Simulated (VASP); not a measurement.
## A VASP study of LaNi2Ge2 (LDA + U): structure first, properties next

Aim: relax LaNi2Ge2 with LDA + U, compute its properties on that cell and hold them against experiment. The steps: magnetic order: ferromagnetic, magnetic order: antiferromagnetic within the cell, magnetic order: antiferromagnetic, q = (0, 0, 1/2), magnetic order: antiferromagnetic, q = (1/2, 1/2, 1/2), magnetic order: antiferromagnetic, q = (1/2, 0, 0), the orders side by side, relaxing cell and atoms (LDA + U), second relaxation, density, ELF and potential (LDA + U), band structure (LDA + U), total and projected DOS (LDA + U), vibrations at Γ (LDA + U) and electric field gradients (LDA + U). The start is a computed cell from the Materials Project.

Method: LDA, DFT+U (Ni d 5 eV), spin-polarised from a ferromagnetic start; plane waves and PAW (La, Ni, Ge_d), in the first sound run; inputs show where later runs differ, in VASP 6.6.1.

**Measured values to reproduce.**

“Structural, Thermal, Magnetic and Electronic Transport Properties of the LaNi2(Ge1-xPx)2 System” (2011, arxiv:1112.1864) reports for LaNi2Ge2, ThCr2Si2-type body-centred tetragonal, by powder XRD, Rietveld (polycrystalline, arc-melted, 300 K): lattice constant a 4.18586 ± 4e-05 Å; lattice constant c 9.9042 ± 0.0001 Å.

Most raw output is cut from this account.

**1. Starting point**

Symmetry: I4/mmm, No. 139, tetragonal system. Conventional cell: a = 4.184 Å, b = 4.184 Å, c = 9.882 Å, α = 90.00°, β = 90.00°, γ = 90.00°. Nearest to La lie 8 Ni at 3.24 Å and 10 Ge at 3.25 to 3.59 Å. Nearest to Ni lie 4 Ge at 2.37 Å and 4 Ni at 2.96 Å and 4 La at 3.24 Å. Ge has 4 Ni at 2.37 Å and 1 Ge at 2.70 Å and 5 La at 3.25 to 3.59 Å nearest. Farther neighbours are not listed.

**2. Magnetic order: ferromagnetic**

The properties of a magnet depend on its order, so a few collinear patterns are compared first on the cell as listed, beginning with all moments parallel. LDA, the lowest rung, knows the local density alone. A Hubbard U penalises fractional filling of the localised shell, which semilocal functionals favour.

Contents of INCAR:

```
SYSTEM = LaNi2Ge2
PREC = Accurate
ENCUT = 410
EDIFF = 1E-06
NELM = 150
ISMEAR = 1
SIGMA = 0.2
LREAL = .FALSE.
ALGO = Normal
GGA = CA
NBANDS = 41
ISPIN = 2
MAGMOM = 0 1 1 0 0
LDAU = .TRUE.
LDAUTYPE = 2
LDAUL = -1 2 -1
LDAUU = 0 5 0
LDAUJ = 0 0 0
LDAUPRINT = 1
LASPH = .TRUE.
LMAXMIX = 6
AMIX = 0.2
BMIX = 1E-04
AMIX_MAG = 0.8
BMIX_MAG = 1E-04
LORBIT = 11
LWAVE = .FALSE.
LCHARG = .FALSE.
KPAR = 8
ISIF = 2
```

Contents of POSCAR:

```
LaNi2Ge2
1.0
   -4.1843345142      0.0000000000      0.0000000000
    0.0000000000      4.1843345142      0.0000000000
    2.0921672571     -2.0921672571     -4.9407751216
La Ni Ge
1 2 2
Direct
    0.0000000000      0.0000000000      0.0000000000
    0.2500000000      0.7500000000      0.5000000000
    0.7500000000      0.2500000000      0.5000000000
    0.3633941200      0.3633941200      0.7267882400
    0.6366058800      0.6366058800      0.2732117600
```

Contents of KPOINTS:

```
Automatic mesh
0
Gamma
6 6 6
0 0 0
```

PAW data sets: La, Ni and Ge_d (LDA family, release 64).

Launch:

```
mpirun -np 8 vasp_std
```

It took 74 s on 8 MPI ranks of AMD EPYC 7R43, shared host; peak memory 2 GiB.

The k-mesh is coarse for a metal. A U on the itinerant d states of such a compound is hard to justify; it moves the bands at the Fermi level. At this level the cell is under a tension of 9.2 GPa, so at these settings it is away from equilibrium.

Numbers from this step:

```
SCF cycles              : 20
electrons               : 59
bands                   : 41
irreducible k-points    : 30
symmetry operations     : 16
free energy (TOTEN)     : -26.74 eV
energy at zero smearing : -26.74 eV
Fermi energy            : 8.010 eV
pressure                : -9.244 GPa
metallic                : yes
```

The spin moment in the PAW sphere vanishes on all atoms.

Force by atom:

| atom | x (eV/Å) | y (eV/Å) | z (eV/Å) | size |
| --- | --- | --- | --- | --- |
| La1 | 0.000 | 0.000 | 0.000 | 0.000 |
| Ni2 | 0.000 | 0.000 | 0.000 | 0.000 |
| Ni3 | 0.000 | 0.000 | 0.000 | 0.000 |
| Ge4 | 0.000 | 0.000 | 0.459 | 0.459 |
| Ge5 | 0.000 | 0.000 | -0.459 | 0.459 |

The moments fall under 0.1 μB, and the mesh shows no gap.

**3. Magnetic order: antiferromagnetic within the cell**

This step: LDA, DFT+U (Ni d 5 eV), spin-polarised from an antiferromagnetic start; plane waves and PAW (La, Ni, Ge_d) (VASP 6.6.1).

Next, a pattern with opposite moments.

INCAR: that of step 2 with these lines changed.

```diff
@@ -10,5 +10,5 @@
 GGA = CA
-NBANDS = 41
+NBANDS = 39
 ISPIN = 2
-MAGMOM = 0 1 1 0 0
+MAGMOM = 0 1 -1 0 0
 LDAU = .TRUE.
```

POSCAR is that of step 2.

KPOINTS is that of step 2.

Launch:

```
mpirun -np 8 vasp_std
```

Run time: 61 s. Hardware: 8 MPI ranks; peak memory 2.1 GiB.

This step gave:

* SCF cycles: 19
* bands: 39
* pressure: -9.190 GPa

Force by atom:

```
atom  x (eV/Å)  y (eV/Å)  z (eV/Å)   size
 La1     0.000     0.000     0.000  0.000
 Ni2     0.000     0.000     0.000  0.000
 Ni3     0.000     0.000     0.000  0.000
 Ge4     0.000     0.000     0.459  0.459
 Ge5     0.000     0.000    -0.459  0.459
```

The energy lies +0.0 meV an atom from the first pattern, a difference of sampling, since both runs hold the same state. The moments fall under 0.1 μB, and the mesh shows no gap.

**4. Magnetic order: antiferromagnetic, q = (0, 0, 1/2)**

System of this step: LaNi2Ge2. The structure is tetragonal, space group I4/mmm (No. 139). Conventional cell: a = 4.184 Å, b = 4.184 Å, c = 9.882 Å, α = 90.00°, β = 90.00°, γ = 90.00°. La has 8 Ni at 3.24 Å and 10 Ge at 3.25 to 3.59 Å nearest. Nearest to Ni lie 4 Ge at 2.37 Å and 4 Ni at 2.96 Å and 4 La at 3.24 Å. Ge has 4 Ni at 2.37 Å and 1 Ge at 2.70 Å and 5 La at 3.25 to 3.59 Å nearest. Farther neighbours are not listed.

Next, a pattern with opposite moments, which needs a doubled cell; q is given in the reciprocal vectors of the primitive cell.

INCAR: that of step 3 with these lines changed.

```diff
@@ -10,5 +10,5 @@
 GGA = CA
-NBANDS = 39
+NBANDS = 78
 ISPIN = 2
-MAGMOM = 0 1 -1 0 0
+MAGMOM = 0 0 1 -1 1 -1 0 0 0 0
 LDAU = .TRUE.
```

Contents of POSCAR:

```
LaNi2Ge2
1.0
   -4.1843345142      0.0000000000      0.0000000000
    0.0000000000      4.1843345142      0.0000000000
    4.1843345142     -4.1843345142     -9.8815502432
La Ni Ge
2 4 4
Direct
    0.0000000000      0.0000000000      0.0000000000
    0.0000000000      0.0000000000      0.5000000000
    0.2500000000      0.7500000000      0.2500000000
    0.2500000000      0.7500000000      0.7500000000
    0.7500000000      0.2500000000      0.2500000000
    0.7500000000      0.2500000000      0.7500000000
    0.3633941200      0.3633941200      0.3633941200
    0.3633941200      0.3633941200      0.8633941200
    0.6366058800      0.6366058800      0.1366058800
    0.6366058800      0.6366058800      0.6366058800
```

KPOINTS is that of step 3.

Launch:

```
mpirun -np 8 vasp_std
```

Run time: 4.5 min. Hardware: 8 MPI ranks; peak memory 4.7 GiB; 35 min of CPU time.

This step gave:

| Item | Value |
| --- | --- |
| SCF cycles | 20 |
| electrons | 118 |
| bands | 78 |
| irreducible k-points | 40 |
| free energy (TOTEN) | -53.4798 eV |
| energy at zero smearing | -53.4774 eV |
| Fermi energy | 8.002 eV |
| pressure | -9.217 GPa |

The spin moment in the PAW sphere vanishes on all atoms.

Force by atom:

| atom | x (eV/Å) | y (eV/Å) | z (eV/Å) | size |
| --- | --- | --- | --- | --- |
| La1 | 0.000 | 0.000 | 0.000 | 0.000 |
| La2 | 0.000 | 0.000 | 0.000 | 0.000 |
| Ni3 | 0.000 | 0.000 | 0.000 | 0.000 |
| Ni4 | 0.000 | 0.000 | 0.000 | 0.000 |
| Ni5 | 0.000 | 0.000 | 0.000 | 0.000 |
| Ni6 | 0.000 | 0.000 | 0.000 | 0.000 |
| Ge7 | 0.000 | 0.000 | 0.466 | 0.466 |
| Ge8 | 0.000 | 0.000 | 0.466 | 0.466 |
| Ge9 | 0.000 | 0.000 | -0.466 | 0.466 |
| Ge10 | 0.000 | 0.000 | -0.466 | 0.466 |

The energy lies +0.8 meV an atom from the first pattern, a difference of sampling, since both runs hold the same state. The moments fall under 0.1 μB, and the mesh shows no gap.

**5. Magnetic order: antiferromagnetic, q = (1/2, 1/2, 1/2)**

INCAR is that of step 4.

Contents of POSCAR:

```
LaNi2Ge2
1.0
   -8.3686690284      0.0000000000      0.0000000000
   -4.1843345142      4.1843345142      0.0000000000
   -2.0921672571     -2.0921672571     -4.9407751216
La Ni Ge
2 4 4
Direct
    0.0000000000      0.0000000000      0.0000000000
    0.5000000000      0.0000000000      0.0000000000
    0.5000000000      0.7500000000      0.5000000000
    0.0000000000      0.7500000000      0.5000000000
    0.0000000000      0.2500000000      0.5000000000
    0.5000000000      0.2500000000      0.5000000000
    0.6366058800      0.3633941200      0.7267882400
    0.1366058800      0.3633941200      0.7267882400
    0.8633941200      0.6366058800      0.2732117600
    0.3633941200      0.6366058800      0.2732117600
```

KPOINTS is that of step 4.

Launch:

```
mpirun -np 8 vasp_std
```

Elapsed: 6 min, on 8 MPI ranks; peak memory 6 GiB.

This step gave:

| Quantity | Value |
| --- | --- |
| irreducible k-points | 52 |
| symmetry operations | 8 |
| free energy (TOTEN) | -53.4706 eV |
| energy at zero smearing | -53.4666 eV |
| Fermi energy | 8.000 eV |
| pressure | -9.182 GPa |

Force by atom:

| atom | x (eV/Å) | y (eV/Å) | z (eV/Å) | size |
| --- | --- | --- | --- | --- |
| La1 | 0.000 | 0.000 | 0.000 | 0.000 |
| La2 | 0.000 | 0.000 | 0.000 | 0.000 |
| Ni3 | 0.000 | 0.000 | 0.000 | 0.000 |
| Ni4 | 0.000 | 0.000 | 0.000 | 0.000 |
| Ni5 | 0.000 | 0.000 | 0.000 | 0.000 |
| Ni6 | 0.000 | 0.000 | 0.000 | 0.000 |
| Ge7 | 0.000 | 0.000 | 0.474 | 0.474 |
| Ge8 | 0.000 | 0.000 | 0.474 | 0.474 |
| Ge9 | 0.000 | 0.000 | -0.474 | 0.474 |
| Ge10 | 0.000 | 0.000 | -0.474 | 0.474 |

The energy lies +1.8 meV an atom from the first pattern, a difference of sampling, since both runs hold the same state. The moments fall under 0.1 μB, and the mesh shows no gap.

**6. Magnetic order: antiferromagnetic, q = (1/2, 0, 0)**

INCAR is that of step 5.

Contents of POSCAR:

```
LaNi2Ge2
1.0
   -8.3686690284      0.0000000000      0.0000000000
    0.0000000000      4.1843345142      0.0000000000
    2.0921672571     -2.0921672571     -4.9407751216
La Ni Ge
2 4 4
Direct
    0.0000000000      0.0000000000      0.0000000000
    0.5000000000      0.0000000000      0.0000000000
    0.1250000000      0.7500000000      0.5000000000
    0.6250000000      0.7500000000      0.5000000000
    0.3750000000      0.2500000000      0.5000000000
    0.8750000000      0.2500000000      0.5000000000
    0.1816970600      0.3633941200      0.7267882400
    0.6816970600      0.3633941200      0.7267882400
    0.3183029400      0.6366058800      0.2732117600
    0.8183029400      0.6366058800      0.2732117600
```

Contents of KPOINTS:

```
Automatic mesh
0
Gamma
3 6 6
0 0 0
```

Launch:

```
mpirun -np 8 vasp_std
```

Wall time 3.5 min (8 MPI ranks); peak memory 4.3 GiB; 28 min of CPU time.

Numbers from this step:

- irreducible k-points: 34
- symmetry operations: 4
- free energy (TOTEN): -53.4849 eV
- energy at zero smearing: -53.4852 eV
- Fermi energy: 8.010 eV
- pressure: -9.212 GPa

Force by atom:

| atom | x (eV/Å) | y (eV/Å) | z (eV/Å) | size |
| --- | --- | --- | --- | --- |
| La1 | 0.000 | 0.000 | 0.000 | 0.000 |
| La2 | 0.000 | 0.000 | 0.000 | 0.000 |
| Ni3 | 0.000 | 0.000 | 0.000 | 0.000 |
| Ni4 | 0.000 | 0.000 | 0.000 | 0.000 |
| Ni5 | 0.000 | 0.000 | 0.000 | 0.000 |
| Ni6 | 0.000 | 0.000 | 0.000 | 0.000 |
| Ge7 | 0.000 | 0.000 | 0.459 | 0.459 |
| Ge8 | 0.000 | 0.000 | 0.459 | 0.459 |
| Ge9 | 0.000 | 0.000 | -0.459 | 0.459 |
| Ge10 | 0.000 | 0.000 | -0.459 | 0.459 |

The energy lies -0.0 meV an atom from the first pattern, a difference of sampling, since both runs hold the same state. The moments fall under 0.1 μB, and the mesh shows no gap.

**7. The orders side by side**

This step: collinear orders at LDA, DFT+U (Ni d 5 eV); plane waves and PAW (VASP 6.6.1).

Derived from the runs above.

Patterns, by row:

| start | atoms | energy less that of the first (meV/atom) | largest site moment (μB) | end state |
| --- | --- | --- | --- | --- |
| ferromagnetic | 5 | 0 | 0 | non-magnetic |
| antiferromagnetic within the cell | 5 | 0 | 0 | non-magnetic |
| antiferromagnetic, q = (0, 0, 1/2) | 10 | 0.8 | 0 | non-magnetic |
| antiferromagnetic, q = (1/2, 1/2, 1/2) | 10 | 1.8 | 0 | non-magnetic |
| antiferromagnetic, q = (1/2, 0, 0) | 10 | 0 | 0 | non-magnetic |

All patterns lost their moments. Runs that ended non-magnetic differ by up to 1.9 meV an atom among themselves, which is the error from the unlike meshes of the cells. The session goes on with moments started at or near zero.

**8. Relaxing cell and atoms (LDA + U)**

This step: LDA, DFT+U (Ni d 5 eV), zero-moment start; plane waves and PAW (La, Ni, Ge_d) (VASP 6.6.1).

System of this step: LaNi2Ge2. It takes space group I4/mmm (No. 139, tetragonal). Conventional cell: a = 4.184 Å, b = 4.184 Å, c = 9.882 Å, α = 90.00°, β = 90.00°, γ = 90.00°. Nearest to La lie 8 Ni at 3.24 Å and 10 Ge at 3.25 to 3.59 Å. Nearest to Ni lie 4 Ge at 2.37 Å and 4 Ni at 2.96 Å and 4 La at 3.24 Å. Nearest to Ge lie 4 Ni at 2.37 Å and 1 Ge at 2.70 Å and 5 La at 3.25 to 3.59 Å. Farther neighbours are not listed.

The start need not lie at this functional's minimum. ISIF = 3 frees volume, shape and positions, and EDIFFG sets the threshold on forces and stress at which the search stops.

INCAR: that of step 6 with these lines changed.

```diff
@@ -10,5 +10,5 @@
 GGA = CA
-NBANDS = 78
+NBANDS = 39
 ISPIN = 2
-MAGMOM = 0 0 1 -1 1 -1 0 0 0 0
+MAGMOM = -0 -0 -0 -0 -0
 LDAU = .TRUE.
@@ -29,2 +29,5 @@
 KPAR = 8
-ISIF = 2
+IBRION = 2
+NSW = 60
+ISIF = 3
+EDIFFG = -0.01
```

Contents of POSCAR:

```
LaNi2Ge2
1.0
   -4.1843345142      0.0000000000      0.0000000000
    0.0000000000      4.1843345142      0.0000000000
    2.0921672571     -2.0921672571     -4.9407751216
La Ni Ge
1 2 2
Direct
    0.0000000000      0.0000000000      0.0000000000
    0.2500000000      0.7500000000      0.5000000000
    0.7500000000      0.2500000000      0.5000000000
    0.3633941200      0.3633941200      0.7267882400
    0.6366058800      0.6366058800      0.2732117600
```

Contents of KPOINTS:

```
Automatic mesh
0
Gamma
6 6 6
0 0 0
```

Launch:

```
mpirun -np 8 vasp_std
```

It took 5.8 min on 8 MPI ranks; peak memory 2.2 GiB; 46 min of CPU time.

This run allows spin, but its moments start at zero, where symmetry between the spins tends to hold them, although Ni can carry a moment. Its electron count is odd, so without a moment it is a metal by construction. The run keeps the 16 symmetry operations of its start, so it cannot find a distortion of lower symmetry.

Relaxation path:

```csv
step,energy less that of the first step (eV),largest force (eV/Å),pressure (GPa),volume (Å³)
1,0.0000,0.4591,-9.24,86.51
2,-0.0123,0.4670,12.67,74.60
3,-0.2058,0.0384,0.05,80.05
4,-0.2057,0.0284,0.27,79.92
5,-0.2139,0.0039,0.27,79.85
6,-0.2182,0.0289,0.29,79.76
7,-0.2183,0.0348,0.34,79.74
8,-0.2181,0.0119,-0.50,80.19
9,-0.2185,0.0147,-0.05,79.93
10,-0.2185,0.0170,0.14,79.92
11,-0.2185,0.0149,-0.11,79.92
12,-0.2185,0.0190,-0.06,79.92
13,-0.2185,0.0103,0.04,79.85
14,-0.2185,0.0089,0.08,79.85
```

```csv
"conventional cell, symmetrised",before,after,change
a (Å),4.184,4.116,-1.6 %
b (Å),4.184,4.116,-1.6 %
c (Å),9.882,9.425,-4.6 %
volume (Å³/atom),17.30,15.97,-7.7 %
```

The atoms that moved most (Å, as changes of fractional coordinates times the final cell):

```
atom     dx     dy      dz  length
 Ge4  0.000  0.000   0.014   0.014
 Ge5  0.000  0.000  -0.014   0.014
```

The relaxed structure:

```xyz
5
Lattice="-4.1162 0.0000 0.0000 0.0000 4.1162 0.0000 2.0581 -2.0581 -4.7127" Properties=species:S:1:pos:R:3 pbc="T T T"
La    0.0000    0.0000    0.0000
Ni    0.0000    2.0581   -2.3564
Ni   -2.0581    0.0000   -2.3564
Ge    0.0000    0.0000   -3.4115
Ge   -2.0581    2.0581   -1.3012
```

This step gave:

```yaml
electrons: 59
bands: 39
irreducible_k_points: 30
symmetry_operations: 16
free_energy_toten: -26.96 eV
energy_at_zero_smearing: -26.96 eV
fermi_energy: 8.946 eV
pressure: 0.08167 GPa
scf_cycles_over_all_ionic_steps: 123
```

It ends with a largest force of 0.009 eV/Å and a pressure of 0.08 GPa.

**9. Second relaxation**

A relaxation keeps the plane waves of the cell it began with, so it is repeated from the new cell, on a basis made for it.

INCAR is that of step 8.

Contents of POSCAR:

```
LaNi2Ge2
1.0
   -4.1161773688      0.0000000000      0.0000000000
    0.0000000000      4.1161773688      0.0000000000
    2.0580886844     -2.0580886844     -4.7127068508
La Ni Ge
1 2 2
Direct
    0.0000000000      0.0000000000      0.0000000000
    0.2500000000      0.7500000000      0.5000000000
    0.7500000000      0.2500000000      0.5000000000
    0.3619456128      0.3619456128      0.7238912255
    0.6380543872      0.6380543872      0.2761087745
```

KPOINTS is that of step 8.

Launch:

```
mpirun -np 8 vasp_std
```

Wall time 83 s (8 MPI ranks); peak memory 2.1 GiB.

Little changed from the start: no atom moved by 0.005 Å and no cell edge by 0.1 %.

This step gave:

- free energy (TOTEN): -26.94 eV
- energy at zero smearing: -26.94 eV
- Fermi energy: 8.959 eV
- pressure: 0.02295 GPa
- SCF cycles over all ionic steps: 26

It ends with a largest force of 0.010 eV/Å and a pressure of 0.02 GPa. The volume moved by only 0.11 %, so the volume is settled.

**10. Density, ELF and potential (LDA + U)**

The relaxed cell gets a fresh self-consistent run, on a basis set for its own volume, to fix the density and to check the remaining stress.

INCAR: that of step 9 with these lines changed.

```diff
@@ -27,7 +27,5 @@
 LWAVE = .FALSE.
-LCHARG = .FALSE.
-KPAR = 8
-IBRION = 2
-NSW = 60
-ISIF = 3
-EDIFFG = -0.01
+LCHARG = .TRUE.
+ISIF = 2
+LELF = .TRUE.
+LVHAR = .TRUE.
```

Contents of POSCAR:

```
LaNi2Ge2
1.0
   -4.1154672655      0.0000000000      0.0000000000
    0.0000000000      4.1154672655      0.0000000000
    2.0577336327     -2.0577336327     -4.7092290335
La Ni Ge
1 2 2
Direct
    0.0000000000      0.0000000000      0.0000000000
    0.2500000000      0.7500000000      0.5000000000
    0.7500000000      0.2500000000      0.5000000000
    0.3619969298      0.3619969298      0.7239938594
    0.6380030702      0.6380030702      0.2760061406
```

KPOINTS is that of step 9.

Launch:

```
mpirun -np 8 vasp_std
```

It took 52 s on 8 MPI ranks; peak memory 0.93 GiB; 6.6 min of CPU time.

With spin, VASP writes an ELF for each channel.

Numbers from this step:

- SCF cycles: 18
- bands: 40
- pressure: 0.05735 GPa

Valence electrons inside each PAW sphere by angular momentum. Sphere charges, by row:

| atom | s (e) | p (e) | d (e) | f (e) | tot (e) |
| --- | --- | --- | --- | --- | --- |
| La1 | 2.039 | 5.656 | 0.788 | 0.139 | 8.622 |
| Ni2 | 0.477 | 0.497 | 8.752 | 0 | 9.727 |
| Ni3 | 0.477 | 0.497 | 8.752 | 0 | 9.727 |
| Ge4 | 1.139 | 1.327 | 10.07 | 0 | 12.54 |
| Ge5 | 1.139 | 1.327 | 10.07 | 0 | 12.54 |

Valence density in the ac plane of the conventional cell at fractional y = 0.000, with atoms of La and Ni and Ge within 0.2 Å of it. It is the smooth field of the valence electrons, not physical close to the nuclei.

Ten steps, logarithmic in the rise over the least value, from '0' (0 e/Å³) to '9' (17 e/Å³), each cell a mean:
```
34431000002454
44321000001344
32210011101123
00001223211000
00012467631100
11113689852111
54223688742234
87522355432368
98632112112479
87421000011368
43210000001134
22110000000112
22110000000122
65311000001246
98521111112379
98632233222479
76422467632357
32223689852222
11113688742111
00011355421000
11101112110011
43210000001234
44431000002344
24431000012453
```
Columns run along a (4.1 Å), rows up along c (9.4 Å), edges of the conventional cell, whose origin can differ from the input's. Atoms in or near the plane, at fractional coordinates: La at (0.00, 0.00), Ni at (0.50, 0.25), Ni at (0.50, 0.75), Ge at (0.00, 0.64), Ge at (0.00, 0.36).

ELF of up spins in the ac plane of the conventional cell at fractional y = 0.000, with atoms of La and Ni and Ge within 0.2 Å of it. It is the smooth field of the valence electrons, not physical close to the nuclei.

Ten even steps from '_' (0.01) to '@' (0.84), each cell a mean:
```
##%%@@%%==........::**@@@@##
@@@@@@++::..::::::..--##@@@@
##**==::..::----::::..::++**
........::::::::::::::......
::::::::::..____..::::::::::
======--::________..::--====
==++++==::..______..--==++==
::--++++--::....::--==++==::
::::==++++--::::--==++++--..
::--++++++==----==++**++==::
++++++++==--::::::==++++++++
****++==--::......::==++****
++++++++--::....::--==++++++
====++++++==------==++++++==
..::++++++==------++**++--::
::::++++==--::::::--++++--..
--==++==--..____..::==++++--
======--::________..::======
------::::________..::------
......::::::......::::::....
::::....::::::::::::......::
@@%%**--..::----::..::==##@@
@@@@@@##--....::....==%%@@@@
++%%@@%%==........::**@@@@**
```
Columns run along a (4.1 Å), rows up along c (9.4 Å), edges of the conventional cell, whose origin can differ from the input's. Atoms in or near the plane, at fractional coordinates: La at (0.00, 0.00), Ni at (0.50, 0.25), Ni at (0.50, 0.75), Ge at (0.00, 0.64), Ge at (0.00, 0.36).

ELF of down spins in the ac plane of the conventional cell at fractional y = 0.000, with atoms of La and Ni and Ge within 0.2 Å of it. It is the smooth field of the valence electrons, not physical close to the nuclei.

Ten even steps from '0' (0.01) to '9' (0.84), each cell a mean:
```
78984111126997
99952122213799
76421233221256
11112222222111
22222100122222
44432000012344
45542100013454
23553211234542
22455322345531
23555433456542
55554322245555
66543211124566
55553211234555
44555433345554
12555433356532
22554322235531
34543100124553
44432000012444
33322000012333
11122211122211
22112222221112
98631233212479
99973112114899
58984111126996
```
Columns run along a (4.1 Å), rows up along c (9.4 Å), edges of the conventional cell, whose origin can differ from the input's. Atoms in or near the plane, at fractional coordinates: La at (0.00, 0.00), Ni at (0.50, 0.25), Ni at (0.50, 0.75), Ge at (0.00, 0.64), Ge at (0.00, 0.36).

In this run the pressure is 0.06 GPa, small enough to go on.

[end of part 1 of 2]

[Lines on the potential files, build, host, timing and source positions are cut from VASP's logs without a mark.]

[Logs are printed without paths, hosts, clocks, repeated set-up lines and the standing remarks that a program may print on its own settings, such as how far it seeks lower states.]

[Hosts, paths, dates, database ids (printed as entryN), source tags and the programs' standing remarks are cut or masked in the printed files.]

[A measured line is paired with the nearest computed mode of its activity, which favours agreement.]

[In band tables of VASP the shares of atoms and orbitals are scaled to a sum of 1 inside the atoms' spheres.]
